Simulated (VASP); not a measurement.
# CsTiS2 (R3m) in VASP: equation of state

How stiff is CsTiS2 in PBE, and what volume does it want? The cell is scaled to several volumes.

Everything below comes from runs of VASP 6.6.1. Logs are shortened: lines on timing, memory, paths and dates and some standing lists are left out, and cuts for length are marked.

**1. The crystal as given**

Symmetry: R3m, No. 160, trigonal system. The conventional cell has a = 3.730 Å, b = 3.730 Å, c = 23.894 Å, α = 90.00°, β = 90.00°, γ = 120.00°. Cs (site symmetry 3m) has 6 S at 3.36 to 3.45 Å and 6 Cs at 3.73 Å as nearest neighbours. Around Ti (site symmetry 3m) lie 6 S at 2.54 Å. S (site symmetry 3m) is surrounded by 3 Ti at 2.54 Å. Around S (site symmetry 3m) lie 3 Ti at 2.54 Å.

The cell comes from a database or a generator and needn't be the stable form of this composition.

**2. Equation of state, PBE, 22.55 Å³/atom (volume scaled by 0.94)**

Input file INCAR:

```
PREC = Accurate ; ENCUT = 520
EDIFF = 1E-7 ; ISMEAR = -1
SIGMA = 0.05 ; LREAL = False
LASPH = True ; NELM = 80
ALGO = Normal ; ISIF = 2
LWAVE = False ; LCHARG = False
GGA = PE ; NBANDS = 24
```

Input file KPOINTS:

```
Automatic mesh
0
Gamma
  8 8 8
```

Input file POSCAR:

```
CsTiS2
1.0
    1.8270026702      1.0548204834      7.8021829490
   -1.8270026702      1.0548204834      7.8021829490
    0.0000000000     -2.1096409669      7.8021829490
Cs Ti S
1 1 2
Direct
    0.8331600000      0.8331600000      0.8331600000
    0.0024786700      0.0024786700      0.0024786700
    0.3918236700      0.3918236700      0.3918236700
    0.6125373300      0.6125373300      0.6125373300
```

Potentials or basis: VASP PAW PBE potentials, release 64 (Cs_sv, Ti_sv, S).

Run with:

```sh
$ cat potpaw_PBE.64/Cs_sv/POTCAR potpaw_PBE.64/Ti_sv/POTCAR potpaw_PBE.64/S/POTCAR > POTCAR
$ mpirun -np 1 vasp_std > vasp.out
```

OUTCAR:

```text
PREC = Accurate
   ENCUT = 520
   EDIFF = 1E-7
   ISMEAR = -1
   LREAL = False
   LASPH = True
   NELM = 80
   ISIF = 2
   GGA = PE

 Found     65 irreducible k-points:

 Following reciprocal coordinates:
            Coordinates               Weight
  0.000000  0.000000  0.000000      1.000000
  0.125000  0.000000  0.000000      6.000000
  0.250000  0.000000  0.000000      6.000000
  0.375000  0.000000  0.000000      6.000000
  0.500000  0.000000  0.000000      3.000000
  0.125000  0.125000  0.000000      6.000000
   k-points           NKPTS =     65   k-points in BZ     NKDIM =     65   number of bands    NBANDS=     24
   number of dos      NEDOS =    301   number of ions     NIONS =      4
   total plane-waves  NPLWV = 216000
   dimension x,y,z NGX =    60 NGY =   60 NGZ =   60
   dimension x,y,z NGXF=   120 NGYF=  120 NGZF=  120
   ions per type =               1   1   2
   NGX,Y,Z   is equivalent  to a cutoff of  12.34, 12.34, 12.34 a.u.
   NGXF,Y,Z  is equivalent  to a cutoff of  24.68, 24.68, 24.68 a.u.
 SYSTEM =  unknown system
   PREC   = accura    normal or accurate (medium, high low for compatibility)
   ISTART =      0    job   : 0-new  1-cont  2-samecut
   ICHARG =      2    charge: 1-file 2-atom 10-const
   ISPIN  =      1    spin polarized calculation?
   LNONCOLLINEAR =      F non collinear calculations
   LSORBIT =      F    spin-orbit coupling
   LASPH  =      T    aspherical Exc in radial PAW
   ENCUT  =  520.0 eV  38.22 Ry    6.18 a.u.  15.03 15.03 15.03*2*pi/ulx,y,z
   NELM   =     80;   NELMIN=  2; NELMDL= -5     # of ELM steps
   EDIFF  = 0.1E-06   stopping-criterion for ELM
   LREAL  =      F    real-space projection
   EDIFFG = 0.1E-05   stopping-criterion for IOM
   NSW    =      0    number of steps for IOM
   IBRION =     -1    ionic relax: 0-MD 1-quasi-New 2-CG
   NFREE  =      0    steps in history (QN), initial steepest desc. (CG)
   ISIF   =      2    stress and relaxation
   ISYM   =      2    0-nonsym 1-usesym 2-fastsym
   POTIM  = 0.5000    time-step for ionic-motion
   TEBEG  =    0.0;   TEEND  =   0.0 temperature during run
   PSTRESS=    0.0 pullay stress
   NELECT =      33.0000    total number of electrons
   NUPDOWN=      -1.0000    fix difference up-down
   EMIN   =  10.00;   EMAX   =-10.00  energy-range for DOS
   EFERMI =   0.00;   METHOD = LEGACY
   ISMEAR =    -1;   SIGMA  =   0.05  broadening in eV -4-tet -1-fermi 0-gaus
   EFERMI_NEDOS =   21; number of points for ismear=-14 and -15
   IALGO  =     38    algorithm
   IMIX   =      4    mixing-type and parameters
     AMIX     =   0.40;   BMIX     =  1.00
     AMIX_MAG =   1.60;   BMIX_MAG =  1.00
  volume/ion in A,a.u.               =      22.55       152.20
  Fermi-wavevector in a.u.,A,eV,Ry     =   1.170805  2.212500 18.650642  1.370784
  Thomas-Fermi vector in A             =   2.307258
   LORBIT       =      0    0 simple, 1 ext, 2 COOP (PROOUT), +10 PAW based schemes
   GGA     = PE    functional components
   LHFCALC =     F    Hartree Fock is set to
   AEXX    =    0.0000 exact exchange contribution
   IVDW    =     0    specifies the selected vdW correction
   LEPSILON=     F    determine dielectric tensor
   LRPA    =     F    only Hartree local field effects (RPA)
 non-spin polarized calculation
  energy-cutoff  :      520.00
  volume of cell :       90.22
 maximum number of plane-waves:      2446
   NGX = 29   NGY = 29   NGZ = 29

 number of electron      32.9999999 magnetization

 Free energy of the ion-electron system (eV)
  ---------------------------------------------------
  ext. energy  EPLUGINS =         0.00000000
  ---------------------------------------------------
  free energy    TOTEN  =       -21.81319558 eV

  energy without entropy =      -21.78243319  energy(sigma->0) =      -21.79781439

 E-fermi :   6.1879     XC(G=0):  -9.9776

 val. band max:        6.1487337743   @ k =   0.0000   0.0000   0.0000
 cond. band min:       6.1989166461   @ k =   0.2500   0.2500   0.1250
 fundamental gap:      0.0501828718
 Fermi energy:         6.1879477119

 k-point     1 :       0.0000    0.0000    0.0000
  band No.  band energies     occupation
      1     -51.8035      2.00000
      2     -28.0733      2.00000
      3     -28.0733      2.00000
      4     -27.9413      2.00000
      5     -17.2688      2.00000
      6      -7.9782      2.00000
[... 16 lines left out ...]
     23      10.3816      0.00000
     24      10.4013      0.00000

 k-point     2 :       0.1250    0.0000    0.0000
  band No.  band energies     occupation
      1     -51.8028      2.00000
      2     -28.0830      2.00000
      3     -28.0755      2.00000
      4     -27.9395      2.00000
      5     -17.2019      2.00000
      6      -7.8552      2.00000
[... 16 lines left out ...]
     23       9.7956      0.00000
     24      11.0106      0.00000

 k-point     3 :       0.2500    0.0000    0.0000
  band No.  band energies     occupation
      1     -51.8011      2.00000
      2     -28.1064      2.00000
      3     -28.0809      2.00000
      4     -27.9351      2.00000
      5     -17.0331      2.00000
      6      -7.5370      2.00000
[... 16 lines left out ...]
     23      10.5326      0.00000
     24      10.9735      0.00000

 k-point     4 :       0.3750    0.0000    0.0000
  band No.  band energies     occupation
      1     -51.7994      2.00000
      2     -28.1297      2.00000
      3     -28.0862      2.00000
      4     -27.9307      2.00000
      5     -16.8528      2.00000
      6      -7.1711      2.00000
[... 16 lines left out ...]
     23      10.0079      0.00000
     24      11.2147      0.00000

 k-point     5 :       0.5000    0.0000    0.0000
  band No.  band energies     occupation
      1     -51.7987      2.00000
      2     -28.1393      2.00000
      3     -28.0884      2.00000
      4     -27.9289      2.00000
      5     -16.7742      2.00000
      6      -6.9728      2.00000
[... 16 lines left out ...]
     23       9.6291      0.00000
     24      11.0536      0.00000

 k-point     6 :       0.1250    0.1250    0.0000
  band No.  band energies     occupation
      1     -51.8028      2.00000
      2     -28.0830      2.00000
      3     -28.0755      2.00000
      4     -27.9395      2.00000
      5     -17.2018      2.00000
      6      -7.8664      2.00000
[... 16 lines left out ...]
     23       9.8731      0.00000
     24      10.9781      0.00000

 [... further k-points ...]

------------------------ aborting loop because EDIFF is reached ----------------------------------------

  FORCE on cell =-STRESS in cart. coord.  units (eV):
  Direction    XX          YY          ZZ          XY          YZ          ZX
  --------------------------------------------------------------------------------------
  -------------------------------------------------------------------------------------
  Total        1.3970563      1.3970563      2.7095213      0.0000000     -0.0000000      0.0000000
  in kB       24.8107197     24.8107197     48.1191591      0.0000000     -0.0000000      0.0000000
  external PRESSURE =      32.5801995 kB  Pullay stress =       0.0000000 kB

 VOLUME and BASIS-vectors are now :
 -----------------------------------------------------------------------------
  energy-cutoff  :      520.00
  volume of cell :       90.22
      direct lattice vectors                 reciprocal lattice vectors
     1.827002670  1.054820483  7.802182949     0.273672287  0.158004769  0.042723086
    -1.827002670  1.054820483  7.802182949    -0.273672287  0.158004769  0.042723086
     0.000000000 -2.109640967  7.802182949     0.000000000 -0.316009538  0.042723086

 POSITION                                       TOTAL-FORCE (eV/Angst)
 -----------------------------------------------------------------------------------
      0.00000     -0.00000     19.50140         0.000000      0.000000     -0.012864
      0.00000     -0.00000      0.05802         0.000000     -0.000000      0.049016
      0.00000     -0.00000      9.17124         0.000000     -0.000000      0.404265
      0.00000     -0.00000     14.33738         0.000000      0.000000     -0.440417
 -----------------------------------------------------------------------------------
    total drift:                                0.000000     -0.000000     -0.000139

  FREE ENERGIE OF THE ION-ELECTRON SYSTEM (eV)
  ---------------------------------------------------
  free  energy   TOTEN  =       -21.8131955842 eV

  energy  without entropy=      -21.7824331884  energy(sigma->0) =      -21.79781439
```

Wall time 8.3 min (1 thread of Intel Xeon Platinum 8375C at 2.90GHz (Ice Lake), shared host); peak memory 0.55 GiB.

What came out:

| Quantity | Value |
| --- | --- |
| Free energy | -21.8132 eV |
| Pressure | 3.3 GPa |
| Largest force | 0.440 eV/Å |
| Band gap on the k mesh | none (metal or under the smearing width) |

**3. Equation of state, PBE, 23.03 Å³/atom (volume scaled by 0.96)**

Input file INCAR:

```
SYSTEM = CsTiS2
PREC     = Accurate       ! precision mode
ENCUT    = 520            ! plane-wave cutoff, eV
EDIFF    = 1E-7           ! SCF threshold, eV
ISMEAR   = -1             ! smearing method
SIGMA    = 0.05           ! smearing width, eV
LREAL    = .FALSE.        ! projectors in reciprocal space
LASPH    = .TRUE.         ! aspherical terms in the spheres
NELM     = 100            ! most SCF steps
ALGO     = Normal         ! electronic algorithm
ISIF     = 2              ! what is computed and relaxed
LWAVE    = .FALSE.        ! write WAVECAR
LCHARG   = .FALSE.        ! write CHGCAR
GGA      = PE             ! functional
NBANDS   = 24             ! bands
```

Input file KPOINTS:

```
Automatic mesh
0
G
  8 8 8
  0 0 0
```

Input file POSCAR:

```
CsTiS2
1.0
    1.8398693101      1.0622490414      7.8571297097
   -1.8398693101      1.0622490414      7.8571297097
    0.0000000000     -2.1244980830      7.8571297097
Cs Ti S
1 1 2
Direct
    0.8331600000      0.8331600000      0.8331600000
    0.0024786700      0.0024786700      0.0024786700
    0.3918236700      0.3918236700      0.3918236700
    0.6125373300      0.6125373300      0.6125373300
```

Potentials or basis: VASP PAW PBE potentials, release 64 (Cs_sv, Ti_sv, S).

Run with:

```sh
$ cat potpaw_PBE.64/Cs_sv/POTCAR potpaw_PBE.64/Ti_sv/POTCAR potpaw_PBE.64/S/POTCAR > POTCAR
$ mpirun -np 1 vasp_std > vasp.out
```

It took 9.3 min on 1 thread of Intel Xeon Platinum 8375C at 2.90GHz (Ice Lake), shared host; peak memory 0.63 GiB.

It converged, with:

```yaml
Free_energy: -21.8436 eV
Pressure: 1.7 GPa
Largest_force: 0.304 eV/Å
Band_gap_on_the_k_mesh: none (metal or under the smearing width)
```

**4. Equation of state, PBE, 23.51 Å³/atom (volume scaled by 0.98)**

Input file INCAR:

```
PREC     = Accurate       # precision mode
ENCUT    = 520            # plane-wave cutoff, eV
EDIFF    = 1E-7           # SCF threshold, eV
ISMEAR   = -1             # smearing method
SIGMA    = 0.05           # smearing width, eV
LREAL    = False          # projectors in reciprocal space
LASPH    = True           # aspherical terms in the spheres
NELM     = 60             # most SCF steps
ALGO     = Normal         # electronic algorithm
ISIF     = 2              # what is computed and relaxed
LWAVE    = False          # write WAVECAR
LCHARG   = False          # write CHGCAR
GGA      = PE             # functional
NBANDS   = 24             # bands
```

Input file KPOINTS:

```
regular mesh
0
Gamma
  8 8 8
```

Input file POSCAR:

```
CsTiS2
1.0
    1.8525584650      1.0695751284      7.9113185236
   -1.8525584650      1.0695751284      7.9113185236
    0.0000000000     -2.1391502569      7.9113185236
Cs Ti S
1 1 2
Direct
    0.8331600000      0.8331600000      0.8331600000
    0.0024786700      0.0024786700      0.0024786700
    0.3918236700      0.3918236700      0.3918236700
    0.6125373300      0.6125373300      0.6125373300
```

Run with:

```sh
$ cat potpaw_PBE.64/Cs_sv/POTCAR potpaw_PBE.64/Ti_sv/POTCAR potpaw_PBE.64/S/POTCAR > POTCAR
$ mpirun -np 1 vasp_std > vasp.out
```

Wall time 9.9 min (1 thread of Intel Xeon Platinum 8375C at 2.90GHz (Ice Lake), shared host); peak memory 0.61 GiB.

It converged, with:

- Free energy: -21.8568 eV
- Pressure: 0.4 GPa
- Largest force: 0.178 eV/Å
- Band gap on the k mesh: none (metal or under the smearing width)

**5. Equation of state, PBE, 24.47 Å³/atom (volume scaled by 1.02)**

Input file INCAR:

```
  PREC = Accurate
  ENCUT = 520
  EDIFF = 1E-7
  ISMEAR = -1
  SIGMA = 0.05
  LREAL = False
  LASPH = True
  NELM = 60
  ALGO = Normal
  ISIF = 2
  LWAVE = False
  LCHARG = False
  GGA = PE
  NBANDS = 24
```

KPOINTS is that of step 4.

Input file POSCAR:

```
CsTiS2
1.0
    1.8774279891      1.0839335549      8.0175233915
   -1.8774279891      1.0839335549      8.0175233915
    0.0000000000     -2.1678671098      8.0175233915
Cs Ti S
1 1 2
Direct
    0.8331600000      0.8331600000      0.8331600000
    0.0024786700      0.0024786700      0.0024786700
    0.3918236700      0.3918236700      0.3918236700
    0.6125373300      0.6125373300      0.6125373300
```

Run with:

```sh
$ cat potpaw_PBE.64/Cs_sv/POTCAR potpaw_PBE.64/Ti_sv/POTCAR potpaw_PBE.64/S/POTCAR > POTCAR
$ mpirun -np 1 vasp_std > vasp.out
```

It took 12 min on 1 thread of Intel Xeon Platinum 8375C at 2.90GHz (Ice Lake), shared host; peak memory 0.63 GiB.

The run converged. Its results:

```
Free energy            : -21.8388 eV
Pressure               : -1.9 GPa
Largest force          : 0.049 eV/Å
Band gap on the k mesh : none (metal or under the smearing width)
```

**6. Equation of state, PBE**

Potentials or basis: VASP PAW PBE potentials, release 64 (Cs_sv, Ti_sv, S).

No new run: the results of the series are fitted here.

What came out:

* Equilibrium volume: 23.68 Å³/atom
* Bulk modulus at fixed shape and positions: 61 GPa
* Pressure derivative of the bulk modulus: 4.4 (rough: it moves with the points fitted)

Energy against volume, from the lowest point:
| volume (Å³/atom) | energy (meV/atom) |
| --- | --- |
| 22.554 | 10.91 |
| 23.034 | 3.31 |
| 23.514 | 0.00 |
| 23.994 | 0.53 |
| 24.474 | 4.50 |

Caveat: the cell was scaled at fixed shape and fractional positions, which overstates the stiffness of a crystal with free parameters, most of all of layers and chains. Spin-orbit coupling is left out, which matters for the levels of Cs.
